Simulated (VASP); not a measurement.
# VASP on YNiI: levels and jobs varied, part 2 of 2

Several runs on YNiI, each with its own level, job or cell. The cell is invented: other elements were put on sites of a known structure type. It may not be a known or stable phase.

VASP 6.6.1, plane waves and PAW; the level of theory is named at each step.

So far, pressure (GPa): step 2 (rough relaxation of the start cell, PBE) -0.0751; step 3 (second relaxation, PBE) -0.147; step 4 (reference run, PBE) -0.0516; step 6 (relaxing cell and atoms (LDA + U, atoms displaced, through ASE)) 0.0179; step 7 (full relaxation (PBE + U, through ASE)) 0.0386.

**8. A single point (BEEF-vdW, atoms displaced)**

This step: BEEF-vdW, spin-polarised from a ferromagnetic start (one magnetic atom a cell); plane waves and PAW (Y_sv, Ni_pv, I); invented cell (VASP 6.6.1).

A single point gives energy, forces and stress at these settings. BEEF-vdW is fitted to surface and molecular data. LUSE_VDW switches on a nonlocal correlation term for dispersion.

The input, INCAR:

```
SYSTEM = YNiI
PREC = Accurate
ENCUT = 480
EDIFF = 1E-06
NELM = 100
ISMEAR = 0
SIGMA = 0.1
LREAL = .FALSE.
ALGO = Normal
GGA = BF
LUSE_VDW = .TRUE.
ZAB_VDW = -1.8867
LASPH = .TRUE.
NBANDS = 24
ISPIN = 2
MAGMOM = 0 1 0
LMAXMIX = 4
LORBIT = 11
LWAVE = .FALSE.
LCHARG = .FALSE.
ISIF = 2
```

The input, POSCAR:

```
YNiI
1.0
    4.3699115566      0.0000000000      0.0000000000
   -2.1849557783      3.7844544223      0.0000000000
    0.0000000000      0.0000000000      3.8882143410
Y Ni I
1 1 1
Direct
    0.0004360000     -0.0075410000      0.0110720000
    0.3349350000      0.6584020000      0.4887480000
    0.6801560000      0.3303180000      0.5034150000
```

The input, KPOINTS:

```
Automatic mesh
0
Gamma
5 5 5
0 0 0
```

The projector-augmented-wave data sets are Y_sv, Ni_pv and I (PBE family, release 64).

On the command line:

```console
$ mpirun -np 1 vasp_std
```

The job ended after 98 s (1 MPI rank of Intel Xeon 6975P-C (Granite Rapids), shared host; peak memory 0.5 GiB).

The gap is under twice the smearing width, so the edge states are partly filled and the run can't tell a small gap from a semimetal. The PAW data sets were made with PBE, which is usual practice but a small mismatch for other functionals.

Numbers from this step:

- SCF cycles: 16
- electrons: 34
- bands: 24
- irreducible k-points: 63
- symmetry operations: 1
- free energy (TOTEN): -5.611 eV
- energy at zero smearing: -5.610 eV
- Fermi energy: 7.753 eV
- pressure: 0.7921 GPa
- metallic: no
- valence top at k: 0.2, 0.2, 0.2
- conduction bottom at k: 0, 0, 0
- least direct gap at k: 0, 0, 0.4
- gap on the k-mesh: 0.1272 eV
- least direct gap on the k-mesh: 0.2135 eV

Force by atom:

```tsv
atom	x (eV/Å)	y (eV/Å)	z (eV/Å)	size
Y1	0.140	0.044	-0.130	0.196
Ni2	0.209	0.110	-0.002	0.236
I3	-0.349	-0.154	0.132	0.403
```

At these settings, which differ from those of the relaxation, the cell is under a pressure of 0.8 GPa.

**9. Relaxation driven by ASE (revPBE + D2, atoms displaced)**

This step: revPBE with D2, spin-polarised from a ferromagnetic start (one magnetic atom a cell); plane waves and PAW (Y_sv, Ni, I); invented cell (VASP 6.6.1).

Here ASE drives the relaxation and calls VASP for forces and stress at each step. revPBE by itself binds more weakly than PBE and expands cells; dispersion terms fitted to it are the larger for that. D2 adds a pairwise C6 term with fixed coefficients.

The input, run.py:

```python
import numpy as np
from ase.calculators.vasp import Vasp
from ase import Atoms
from ase.optimize import BFGS
from ase.filters import FrechetCellFilter

atoms = Atoms(['Y', 'Ni', 'I'],
              cell=[[4.36991156, 0.0, 0.0], [-2.18495578, 3.78445442, 0.0], [0.0, 0.0, 3.88821434]],
              scaled_positions=[[0.000412, -0.003539, -0.001718], [0.333395, 0.664121, 0.500271], [0.670137, 0.332428, 0.50161]],
              pbc=True)

calc = Vasp(
    xc='revpbe',
    pp='PBE',
    prec='Accurate',
    encut=400,
    ediff=1e-06,
    nelm=100,
    ismear=-1,
    sigma=0.02,
    lreal=False,
    algo='Normal',
    ivdw=10,
    nbands=21,
    ispin=2,
    lmaxmix=4,
    lorbit=11,
    lwave=False,
    lcharg=False,
    isif=2,
    pp_version='64',
    setups={'Y': '_sv', 'Ni': '', 'I': ''},
    kpts=(5, 5, 5),
    gamma=True,
    txt='vasp.out',
    magmom=[0.0, 1.0, 0.0],
)
atoms.calc = calc

BFGS(FrechetCellFilter(atoms)).run(fmax=0.02, steps=30)
print("cell (A, degrees):", np.round(atoms.cell.cellpar(), 4))
print("volume (A^3):", round(atoms.get_volume(), 4))
print("energy (eV):", round(atoms.get_potential_energy(), 6))
print("Fermi level (eV):", round(calc.get_fermi_level(), 4))
print("forces (eV/A):")
print(np.round(atoms.get_forces(), 4))
print("stress (GPa, Voigt, tension positive):", np.round(atoms.get_stress() * 160.21766, 3))
print("magnetic moment (muB):", round(atoms.get_magnetic_moment(), 3))
```

Potentials, in the order of the species: Y_sv, Ni and I (PBE family, release 64).

On the command line:

```console
$ export ASE_VASP_COMMAND="mpirun -np 1 vasp_std"
$ python run.py
```

Wall time 2.7 min (1 MPI rank); peak memory 0.25 GiB.

The cell holds one magnetic atom, so no antiferromagnetic order fits into it.

This step gave:

```
optimizer steps   : 2
volume after bfgs : 21.37 Å³/atom
```

**10. Results**

```
pressure (PBE, 5×5×5 mesh, ferromagnetic start)                                                        : -0.0516 GPa
gap on the k-mesh (PBE, 5×5×5 mesh, ferromagnetic start)                                               : 0.141 eV
moment of the cell (PBE, 5×5×5 mesh, ferromagnetic start)                                              : 0 μB
relaxed volume (LDA + U, 5×5×5 mesh, atoms displaced, ferromagnetic start)                             : 23.09 Å³/atom
relaxed conventional cell a, b, c (LDA + U, 5×5×5 mesh, atoms displaced, ferromagnetic start)          : 3.959, 3.959, 5.105 Å; angles 90.0, 90.0, 120.0°
space group after relaxing, within 0.02 Å (lengths above averaged to it)                               : P3m1 (No. 156)
relaxed volume (PBE + U, 5×5×5 mesh, ferromagnetic start)                                              : 22.38 Å³/atom
relaxed conventional cell a, b, c (PBE + U, 5×5×5 mesh, ferromagnetic start)                           : 4.238, 4.238, 4.316 Å; angles 90.0, 90.0, 120.0°
space group after relaxing, within 0.02 Å (held by the run) (PBE + U, 5×5×5 mesh, ferromagnetic start) : P-6m2 (No. 187)
pressure (BEEF-vdW, 5×5×5 mesh, atoms displaced, ferromagnetic start)                                  : 0.792 GPa (xx, yy, zz: 1.53, 1.22, -0.37)
gap on the k-mesh (BEEF-vdW, 5×5×5 mesh, atoms displaced, ferromagnetic start)                         : 0.127 eV
moment of the cell (BEEF-vdW, 5×5×5 mesh, atoms displaced, ferromagnetic start)                        : 0 μB
volume after BFGS (revPBE + D2, 5×5×5 mesh, atoms displaced, ferromagnetic start)                      : 21.4 Å³/atom
```

**Reading.** Total energies from different functionals or data sets have different zeros and can't be compared. Rough relaxation of the start cell: The cell shrank by 23.9 % in volume. Relaxing cell and atoms (LDA + U, atoms displaced, through ASE): The cell grew by 7.7 % in volume. First to last step the energy falls by 0.451 eV; the largest move, 0.63 Å, is that of Ni2. Full relaxation (PBE + U, through ASE): The cell grew by 4.4 % in volume. Spin-orbit coupling is left out, and with elements this heavy it would split and shift bands near the edges, and it can change the kind of a small gap. The k-sampling is coarse for a metal, so the Fermi level, moments, pressures and the shape of the cell carry errors. Only the typed magnetic starts were tried, so the magnetic ground state may differ and with it the other results. No search among competing phases was made. All values are for a static lattice at zero temperature.

[Lines on the potential files, build, host, timing and source positions are cut from VASP's logs without a mark.]

[Logs are printed without paths, hosts, clocks, repeated set-up lines and the standing remarks that a program may print on its own settings, such as how far it seeks lower states.]

[Hosts, paths, dates, database ids (printed as entryN), source tags and the programs' standing remarks are cut or masked in the printed files.]

[A measured line is paired with the nearest computed mode of its activity, which favours agreement.]

[In band tables of VASP the shares of atoms and orbitals are scaled to a sum of 1 inside the atoms' spheres.]
